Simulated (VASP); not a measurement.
# Hg8O15 (a cell with a defect) in VASP: notebook, part 2 of 2

VASP 6.6.1.

### Step 3. Single point, PBE

INCAR reads:

```
SYSTEM = Hg8O15
ALGO = Fast ; EDIFF = 1E-6
ENCUT = 520 ; GGA = PE
ISIF = 2 ; ISMEAR = -1
LASPH = .True. ; LCHARG = .True.
LELF = .True. ; LREAL = Auto
LVHAR = .True. ; LWAVE = .False.
NBANDS = 110 ; NELM = 60
PREC = Accurate ; SIGMA = 0.05
```

KPOINTS reads:

```
k-points
0
Gamma
  2 2 2
  0 0 0
```

POSCAR reads:

```
Hg8O15
1.0
    6.1008900000      0.0000000000      0.0000000000
    0.0000000000      6.0306500000      0.0000000000
    0.0000000000      0.0000000000      9.6329840000
Hg O
8 15
Direct
    0.0062574477     -0.0016255296      0.0027191990
    0.5068080231      0.0285751950      0.2536139373
    0.5043555940      0.4931650817      0.0282988117
   -0.0343590853      0.4908673194      0.2538419040
    0.0019420117     -0.0022198271      0.5022399082
    0.5017263055     -0.0055334002      0.7520006262
    0.4897167462      0.5065734208      0.4738888801
   -0.0010442739      0.4968413023      0.7527104789
    0.0781382716      0.0674370093      0.2105519951
    0.4336539423      0.9377761933      0.4599099303
    0.9305702938      0.5702839661      0.0407843509
    0.9305886518      0.9281011168      0.2935462158
    0.5774804987      0.0618984687      0.0392114219
    0.5563471887      0.4443628796      0.2559902518
    0.0630693227      0.4333834661      0.4607804809
    0.0757156743      0.0689637104      0.7100563024
    0.4370252537      0.9105431421      0.9600564062
    0.5580985725      0.4352840904      0.7951499764
    0.9144177325      0.5672872742      0.5467096177
    0.9319199330      0.9297740708      0.7955697840
    0.5727420098      0.0814675035      0.5464030668
    0.4275297539      0.5655329028      0.7002044226
    0.0856071819      0.4363096847      0.9606995091
```

Potentials or basis: VASP PAW PBE potentials, release 64 (Hg, O).

Command:

```console
> cat potpaw_PBE.64/Hg/POTCAR potpaw_PBE.64/O/POTCAR > POTCAR
> mpirun -np 1 vasp_std > vasp.out
```

OUTCAR:

```text
SYSTEM = Hg8O15
   EDIFF = 1E-6
   ENCUT = 520
   GGA = PE
   ISIF = 2
   ISMEAR = -1
   LASPH = .True.
   LREAL = Auto
   NELM = 60
   PREC = Accurate

 ion  position               nearest neighbor table
   1  0.006  0.998  0.003-  20 2.09   9 2.09  11 2.65  13 2.67  17 2.71  23 2.72  12 2.87  16 2.88
                             4 3.84   8 3.85   8 3.87   6 3.87
   2  0.507  0.029  0.254-  10 2.11  13 2.12  14 2.53   9 2.66  12 2.68  21 2.87   3 3.54   7 3.58
                             7 3.80   5 3.86
   3  0.504  0.493  0.028-  14 2.24  18 2.30  17 2.63  13 2.64  11 2.64  23 2.66   2 3.54   4 3.56
[... 12 lines left out ...]
  10  0.434  0.938  0.460-  21 1.47   2 2.11   7 2.63   5 2.69   6 2.86
  11  0.931  0.570  0.041-  23 1.46   4 2.12   3 2.64   1 2.65   8 2.84
[... 1105 lines left out ...]
  external PRESSURE =      31.1113797 kB  Pullay stress =       0.0000000 kB

 VOLUME and BASIS-vectors are now :
 -----------------------------------------------------------------------------
  energy-cutoff  :      520.00
  volume of cell :      354.42
      direct lattice vectors                 reciprocal lattice vectors
     6.100890000  0.000000000  0.000000000     0.163910511  0.000000000  0.000000000
     0.000000000  6.030650000  0.000000000     0.000000000  0.165819605  0.000000000
     0.000000000  0.000000000  9.632984000     0.000000000  0.000000000  0.103809993

 POSITION                                       TOTAL-FORCE (eV/Angst)
 -----------------------------------------------------------------------------------
      0.03818      6.02085      0.02619         0.003099      0.001376      0.005396
      3.09198      0.17233      2.44306         0.001517      0.013412     -0.001905
      3.07702      2.97411      0.27260        -0.026778      0.023145     -0.019440
      5.89127      2.96025      2.44525        -0.015115     -0.005425     -0.002503
      0.01185      6.01726      4.83807         0.000426     -0.000569     -0.002148
      3.06098      5.99728      7.24401        -0.004329     -0.003509      0.007514
[... 15 lines left out ...]
      2.60831      3.41053      6.74506        -0.124092      0.121802     -0.062659
      0.52228      2.63123      9.25440         0.159382     -0.131446      0.046941
 -----------------------------------------------------------------------------------
    total drift:                                0.010646     -0.008989      0.007626

  FREE ENERGIE OF THE ION-ELECTRON SYSTEM (eV)
  ---------------------------------------------------
  free  energy   TOTEN  =       -74.3619991996 eV

  energy  without entropy=      -74.3371488905  energy(sigma->0) =      -74.34957405
```

OSZICAR:

```text
N       E                     dE             d eps       ncg     rms          rms(c)
DAV:   1     0.171823656079E+04    0.17182E+04   -0.98626E+04  1760   0.165E+03
DAV:   2     0.728277704061E+02   -0.16454E+04   -0.15750E+04  1886   0.428E+02
DAV:   3    -0.843123229401E+02   -0.15714E+03   -0.15370E+03  2040   0.133E+02
DAV:   4    -0.886583181486E+02   -0.43460E+01   -0.42607E+01  2032   0.214E+01
DAV:   5    -0.887576295701E+02   -0.99311E-01   -0.98921E-01  1988   0.309E+00    0.358E+01
RMM:   6    -0.751063265859E+02    0.13651E+02   -0.46288E+01  1822   0.181E+01    0.309E+01
RMM:   7    -0.748229072492E+02    0.28342E+00   -0.76954E+00  1989   0.781E+00    0.132E+01
RMM:   8    -0.747079019256E+02    0.11501E+00   -0.25084E+00  1874   0.393E+00    0.858E+00
RMM:   9    -0.743603569752E+02    0.34754E+00   -0.89570E-01  1887   0.249E+00    0.275E+00
RMM:  10    -0.743626854777E+02   -0.23285E-02   -0.15904E-01  2038   0.101E+00    0.104E+00
RMM:  11    -0.743624102161E+02    0.27526E-03   -0.32092E-02  2086   0.407E-01    0.532E-01
RMM:  12    -0.743618117378E+02    0.59848E-03   -0.10810E-02  1983   0.268E-01    0.203E-01
RMM:  13    -0.743619415322E+02   -0.12979E-03   -0.25077E-03  2077   0.114E-01    0.666E-02
RMM:  14    -0.743619772091E+02   -0.35677E-04   -0.44063E-04  2003   0.535E-02    0.367E-02
RMM:  15    -0.743619961918E+02   -0.18983E-04   -0.11001E-04  2095   0.245E-02    0.170E-02
RMM:  16    -0.743619973972E+02   -0.12054E-05   -0.28781E-05  1972   0.128E-02    0.416E-03
RMM:  17    -0.743619987603E+02   -0.13630E-05   -0.71226E-06  1614   0.537E-03    0.279E-03
RMM:  18    -0.743619991996E+02   -0.43935E-06   -0.95212E-07  1206   0.277E-03
   1 F= -.74361999E+02 E0= -.74349574E+02  d E =-.248503E-01
```

Wall time 6.6 min (1 thread of Intel Xeon Platinum 8375C at 2.90GHz (Ice Lake), shared host); peak memory 0.5 GiB.

Results:

```yaml
Free_energy: -74.3620 eV
Pressure: 3.1 GPa
Largest_force: 0.215 eV/Å
Band_gap_on_the_k_mesh: 0.07 eV, indirect (least direct gap 0.12 eV)
```

Forces on the atoms (eV/Å):
```
Hg   0.003  0.001  0.005
Hg   0.002  0.013 -0.002
Hg  -0.027  0.023 -0.019
Hg  -0.015 -0.005 -0.003
Hg   0.000 -0.001 -0.002
Hg  -0.004 -0.004  0.008
Hg  -0.014  0.011  0.032
Hg  -0.001 -0.009  0.007
O    0.149  0.141  0.065
O   -0.136 -0.148  0.041
O   -0.132  0.137 -0.037
O   -0.148 -0.137 -0.050
O    0.140  0.121 -0.044
O    0.018 -0.016 -0.033
O    0.161 -0.124  0.039
O    0.144  0.137  0.049
O   -0.137 -0.156  0.044
O    0.127 -0.119  0.085
O   -0.155  0.133 -0.052
O   -0.151 -0.140 -0.064
O    0.139  0.150 -0.053
O   -0.124  0.122 -0.063
O    0.159 -0.131  0.047
```

Caveat: the k mesh is coarse (spacing up to 0.52 Å⁻¹), so the values aren't converged; spin-orbit coupling is left out, which moves the levels of the heavy elements. As with any semilocal functional, this PBE gap is likely too small.

### Step 4. Single point, PBE

INCAR reads:

```
SYSTEM = Hg8O15
PREC = Accurate
ENCUT = 520
EDIFF = 1E-7
ISMEAR = -1
SIGMA = 0.05
LREAL = Auto
LASPH = .TRUE.
NELM = 100
ALGO = Fast
ISIF = 2
LWAVE = .FALSE.
LCHARG = .TRUE.
GGA = PE
LELF = .TRUE.
LVHAR = .TRUE.
NBANDS = 110
```

KPOINTS reads:

```
regular mesh
0
G
  2 2 2
  0 0 0
```

POSCAR reads:

```
Hg8O15
1.0
    6.1008900000      0.0000000000      0.0000000000
    0.0000000000      6.0306500000      0.0000000000
    0.0000000000      0.0000000000      9.6329840000
Hg O
8 15
Direct
    0.0022172175      0.0004569988      0.0000809718
    0.4989326147      0.0002477345      0.2499475760
    0.5082029015      0.4913652757      0.0258923922
   -0.0009716615      0.5002563571      0.2499386483
   -0.0042544612     -0.0000318374      0.4997998543
    0.4989481862      0.0001887027      0.7499549465
    0.4897683781      0.5090870802      0.4740132445
   -0.0009757593      0.5002318158      0.7499524550
    0.0730637661      0.0692232181      0.2083792520
    0.4263481230      0.9405350999      0.4596249719
    0.9358408363      0.5675651878      0.0406399512
    0.9248622742      0.9312077471      0.2915004323
    0.5715507082      0.0598555711      0.0402592800
    0.4989270418      0.5001366354      0.2499596179
    0.0621809277      0.4329226534      0.4592393177
    0.0711165092      0.0695342956      0.7070603460
    0.4317086523      0.9128916452      0.9569913123
    0.5649742906      0.4349655510      0.7972392563
    0.9114970111      0.5672733453      0.5429560560
    0.9268729644      0.9308699726      0.7928251516
    0.5661896871      0.0874670226      0.5429173349
    0.4329673212      0.5655329028      0.7026510165
    0.0865460613      0.4331955925      0.9569519684
```

Command:

```console
> cat potpaw_PBE.64/Hg/POTCAR potpaw_PBE.64/O/POTCAR > POTCAR
> mpirun -np 1 vasp_std > vasp.out
```

Wall time 4.6 min (1 thread of Intel Xeon 6975P-C (Granite Rapids), shared host); peak memory 0.52 GiB.

It converged, with:

```yaml
Free_energy: -74.2283 eV
Pressure: 2.9 GPa
Largest_force: 0.232 eV/Å
Band_gap_on_the_k_mesh: 0.12 eV, indirect (least direct gap 0.15 eV)
```

Forces on the atoms (eV/Å):
```
Hg   0.006  0.002 -0.013
Hg   0.002  0.000  0.000
Hg  -0.012  0.015 -0.036
Hg   0.001 -0.001  0.000
Hg  -0.011 -0.001  0.012
Hg   0.001  0.000  0.000
Hg   0.013 -0.016  0.038
Hg   0.001 -0.001  0.000
O    0.141  0.127  0.049
O   -0.144 -0.141  0.057
O   -0.153  0.144 -0.066
O   -0.141 -0.127 -0.049
O    0.150  0.142 -0.056
O    0.001 -0.001 -0.001
O    0.153 -0.145  0.067
O    0.154  0.152  0.064
O   -0.141 -0.159  0.049
O    0.147 -0.149  0.102
O   -0.166  0.136 -0.049
O   -0.156 -0.153 -0.064
O    0.137  0.159 -0.048
O   -0.145  0.149 -0.103
O    0.162 -0.135  0.047
```

Stress tensor (GPa, compression positive):
```
2.31 0.03 0.06
0.03 2.37 0.03
0.06 0.03 4.09
```

Levels at points of the mesh, in eV from the valence-band top:
| k point | band 89 | band 90 | band 91 | band 92 | band 93 | band 94 | band 95 | band 96 | band 97 | band 98 |
| --- | --- | --- | --- | --- | --- | --- | --- | --- | --- | --- |
| (0.00, 0.00, 0.00) | -0.70 | -0.37 | -0.23 | -0.14 | 0.00 | 0.78 | 1.28 | 1.56 | 2.13 | 2.54 |
| (0.50, 0.00, 0.00) | -0.97 | -0.68 | -0.63 | -0.29 | -0.28 | 0.75 | 1.50 | 1.72 | 1.77 | 1.85 |
| (0.00, 0.50, 0.00) | -1.01 | -0.70 | -0.67 | -0.27 | -0.24 | 0.75 | 1.45 | 1.71 | 1.77 | 1.86 |
| (0.50, 0.50, 0.00) | -1.22 | -1.12 | -0.93 | -0.89 | -0.76 | 0.88 | 1.75 | 1.77 | 1.94 | 2.03 |
| (0.00, 0.00, 0.50) | -0.55 | -0.42 | -0.41 | -0.18 | -0.04 | 0.12 | 0.78 | 1.97 | 2.22 | 2.37 |
| (0.50, 0.00, 0.50) | -0.91 | -0.72 | -0.67 | -0.55 | -0.22 | 0.38 | 1.18 | 1.22 | 1.62 | 2.18 |
| (0.00, 0.50, 0.50) | -0.95 | -0.78 | -0.53 | -0.45 | -0.18 | 0.38 | 1.25 | 1.25 | 1.60 | 2.12 |
| (0.50, 0.50, 0.50) | -1.29 | -1.26 | -1.11 | -0.95 | -0.60 | 0.53 | 1.74 | 1.77 | 1.80 | 1.81 |

Caveat: the k mesh is coarse (spacing up to 0.52 Å⁻¹), so the values aren't converged; spin-orbit coupling is left out, which moves the levels of the heavy elements.

### Step 5. Single point, PBE

INCAR reads:

```
  ALGO = Fast
  EDIFF = 1E-6
  ENCUT = 520
  GGA = PE
  ISIF = 2
  ISMEAR = -1
  LASPH = T
  LCHARG = F
  LREAL = Auto
  LWAVE = F
  NBANDS = 110
  NELM = 60
  PREC = Accurate
  SIGMA = 0.05
```

KPOINTS reads:

```
k-points
0
Gamma
  2 2 2
```

POSCAR reads:

```
Hg8O15
1.0
    6.1008900000      0.0000000000      0.0000000000
    0.0000000000      6.0306500000      0.0000000000
    0.0000000000      0.0000000000      9.6329840000
Hg O
8 15
Direct
    0.0031241343     -0.0006064023      0.0007425529
    0.5006700662      0.0105091491      0.2511836415
    0.5072327152      0.4923470936      0.0266171936
   -0.0119651395      0.4975369156      0.2511141927
   -0.0032375604     -0.0010547785      0.5004857270
    0.4997634771     -0.0009481565      0.7506707164
    0.4891273240      0.5097553332      0.4743938119
    0.0001134261      0.4988546840      0.7507156661
    0.0739551115      0.0681838608      0.2089277840
    0.4279395301      0.9407118636      0.4596902684
    0.9355866111      0.5675099699      0.0406383941
    0.9257144449      0.9301415270      0.2920445004
    0.5731886659      0.0601547097      0.0402239846
    0.5195941904      0.4807896330      0.2519606593
    0.0622674725      0.4326729291      0.4593912956
    0.0722183157      0.0685630902      0.7078851164
    0.4329761723      0.9123414557      0.9580007607
    0.5643363509      0.4353864011      0.7971420901
    0.9125191570      0.5667742283      0.5441149907
    0.9280195185      0.9298161890      0.7935962522
    0.5675145757      0.0867060765      0.5439993464
    0.4324495279      0.5659529238      0.7025720171
    0.0873369295      0.4329030867      0.9580519390
```

Command:

```console
> cat potpaw_PBE.64/Hg/POTCAR potpaw_PBE.64/O/POTCAR > POTCAR
> mpirun -np 1 vasp_std > vasp.out
```

Run time: 4.2 min. Hardware: 1 thread of Intel Xeon 6975P-C (Granite Rapids), shared host; peak memory 0.5 GiB.

Results (log left out):

- Free energy: -74.2591 eV
- Pressure: 2.9 GPa
- Largest force: 0.242 eV/Å
- Band gap on the k mesh: 0.11 eV, indirect (least direct gap 0.15 eV)

Forces in eV/Å, atoms in the order of the input:
```
Hg   0.007  0.002 -0.006
Hg   0.006  0.105  0.008
Hg  -0.032  0.034 -0.028
Hg  -0.108 -0.026  0.002
Hg  -0.009  0.000  0.011
Hg  -0.006 -0.002  0.001
Hg  -0.007  0.003  0.033
Hg   0.000 -0.008  0.005
O    0.142  0.129  0.051
O   -0.144 -0.136  0.046
O   -0.158  0.150 -0.073
O   -0.142 -0.128 -0.051
O    0.150  0.146 -0.068
O    0.175 -0.166  0.010
O    0.147 -0.136  0.053
O    0.152  0.152  0.061
O   -0.136 -0.153  0.051
O    0.134 -0.140  0.097
O   -0.167  0.139 -0.041
O   -0.155 -0.150 -0.065
O    0.145  0.162 -0.044
O   -0.153  0.151 -0.104
O    0.160 -0.131  0.052
```

Stress tensor (GPa, compression positive):
```
2.33 0.01 0.06
0.01 2.39 0.03
0.06 0.03 4.09
```

Levels at points of the mesh, in eV from the valence-band top:
```csv
k point,band 89,band 90,band 91,band 92,band 93,band 94,band 95,band 96,band 97,band 98
"(0.00, 0.00, 0.00)",-0.72,-0.37,-0.23,-0.13,0.00,0.78,1.28,1.55,2.14,2.51
"(0.50, 0.00, 0.00)",-0.98,-0.68,-0.63,-0.30,-0.28,0.74,1.49,1.72,1.77,1.85
"(0.00, 0.50, 0.00)",-1.02,-0.71,-0.66,-0.27,-0.24,0.74,1.45,1.71,1.77,1.86
"(0.50, 0.50, 0.00)",-1.23,-1.12,-0.96,-0.93,-0.76,0.87,1.74,1.77,1.93,2.03
"(0.00, 0.00, 0.50)",-0.54,-0.43,-0.41,-0.19,-0.04,0.11,0.77,1.98,2.23,2.37
"(0.50, 0.00, 0.50)",-0.91,-0.72,-0.67,-0.56,-0.22,0.37,1.18,1.22,1.61,2.18
"(0.00, 0.50, 0.50)",-0.94,-0.78,-0.53,-0.46,-0.19,0.37,1.25,1.25,1.59,2.12
"(0.50, 0.50, 0.50)",-1.28,-1.25,-1.13,-1.00,-0.62,0.52,1.73,1.76,1.81,1.82
```

Caveat: the k mesh is coarse (spacing up to 0.52 Å⁻¹), so the values aren't converged; spin-orbit coupling is left out, which moves the levels of the heavy elements. As with any semilocal functional, this PBE gap is likely too small.

### Step 6. Single point, PBE

INCAR reads:

```
ALGO = Fast ; EDIFF = 1E-6
ENCUT = 520 ; GGA = PE
ISIF = 2 ; ISMEAR = -1
LASPH = T ; LCHARG = T
LELF = T ; LREAL = Auto
LVHAR = T ; LWAVE = F
NBANDS = 110 ; NELM = 100
PREC = Accurate ; SIGMA = 0.05
```

KPOINTS is that of step 5.

POSCAR reads:

```
Hg8O15
1.0
    6.1008900000      0.0000000000      0.0000000000
    0.0000000000      6.0306500000      0.0000000000
    0.0000000000      0.0000000000      9.6329840000
Hg O
8 15
Direct
    0.0040353129     -0.0017467437      0.0014570771
    0.5026401066      0.0209902747      0.2525027551
    0.5064361101      0.4932428511      0.0275812770
   -0.0234973914      0.4943050915      0.2523557602
   -0.0019618449     -0.0020807044      0.5011597652
    0.5004128906     -0.0022838334      0.7514225083
    0.4892432088      0.5097155365      0.4744797666
    0.0010526333      0.4973306360      0.7515512327
    0.0749467701      0.0672078466      0.2095203314
    0.4296117452      0.9407083814      0.4598551186
    0.9347841053      0.5677996568      0.0404926449
    0.9266829922      0.9289464651      0.2925779800
    0.5748980886      0.0607868140      0.0400028693
    0.5399459751      0.4619578321      0.2540846118
    0.0626718397      0.4324736140      0.4597424848
    0.0733217613      0.0677145913      0.7087431060
    0.4343733455      0.9117541227      0.9590381340
    0.5631838961      0.4359045874      0.7966472279
    0.9138201148      0.5663570262      0.5453859365
    0.9292624519      0.9288136436      0.7943722319
    0.5690194381      0.0855474949      0.5452231624
    0.4315512983      0.5664928324      0.7021449428
    0.0879412676      0.4330873123      0.9592089014
```

Potentials or basis: VASP PAW PBE potentials, release 64 (Hg, O).

Command:

```console
> cat potpaw_PBE.64/Hg/POTCAR potpaw_PBE.64/O/POTCAR > POTCAR
> mpirun -np 1 vasp_std > vasp.out
```

Wall time 4.6 min (1 thread of Intel Xeon 6975P-C (Granite Rapids), shared host); peak memory 0.5 GiB.

Results (log left out):

| Property | Result |
| --- | --- |
| Free energy | -74.3255 eV |
| Pressure | 3.0 GPa |
| Largest force | 0.265 eV/Å |
| Band gap on the k mesh | 0.09 eV, indirect (least direct gap 0.14 eV) |

Forces in eV/Å, atoms in the order of the input:
```
Hg   0.003  0.001  0.002
Hg   0.009  0.124  0.006
Hg  -0.033  0.036 -0.014
Hg  -0.132 -0.035  0.002
Hg  -0.004  0.002  0.005
Hg  -0.008 -0.004  0.004
Hg  -0.009  0.005  0.021
Hg  -0.001 -0.012  0.009
O    0.144  0.135  0.058
O   -0.142 -0.138  0.041
O   -0.157  0.151 -0.071
O   -0.144 -0.133 -0.053
O    0.146  0.141 -0.068
O    0.195 -0.180 -0.002
O    0.154 -0.132  0.046
O    0.150  0.144  0.055
O   -0.129 -0.151  0.056
O    0.117 -0.124  0.088
O   -0.162  0.140 -0.040
O   -0.151 -0.145 -0.065
O    0.145  0.158 -0.042
O   -0.148  0.141 -0.095
O    0.160 -0.125  0.057
```

Stress tensor (GPa, compression positive):
```
 2.39 -0.02  0.07
-0.02  2.46  0.03
 0.07  0.03  4.12
```

Levels at points of the mesh, in eV from the valence-band top:
```
           k point  band 91  band 92  band 93  band 94  band 95  band 96
(0.00, 0.00, 0.00)    -0.24    -0.12     0.00     0.76     1.27     1.53
(0.50, 0.00, 0.00)    -0.63    -0.32    -0.28     0.71     1.47     1.71
(0.00, 0.50, 0.00)    -0.66    -0.27    -0.25     0.70     1.43     1.71
(0.50, 0.50, 0.00)    -1.02    -1.00    -0.76     0.82     1.72     1.77
(0.00, 0.00, 0.50)    -0.41    -0.19    -0.05     0.09     0.74     1.99
(0.50, 0.00, 0.50)    -0.67    -0.57    -0.24     0.35     1.18     1.21
(0.00, 0.50, 0.50)    -0.52    -0.48    -0.20     0.34     1.23     1.25
(0.50, 0.50, 0.50)    -1.16    -1.10    -0.66     0.48     1.71     1.75
```

Caveat: the k mesh is coarse (spacing up to 0.52 Å⁻¹), so the values aren't converged; spin-orbit coupling is left out, which moves the levels of the heavy elements. Expect the measured gap to be larger: semilocal functionals such as PBE lack the derivative discontinuity.
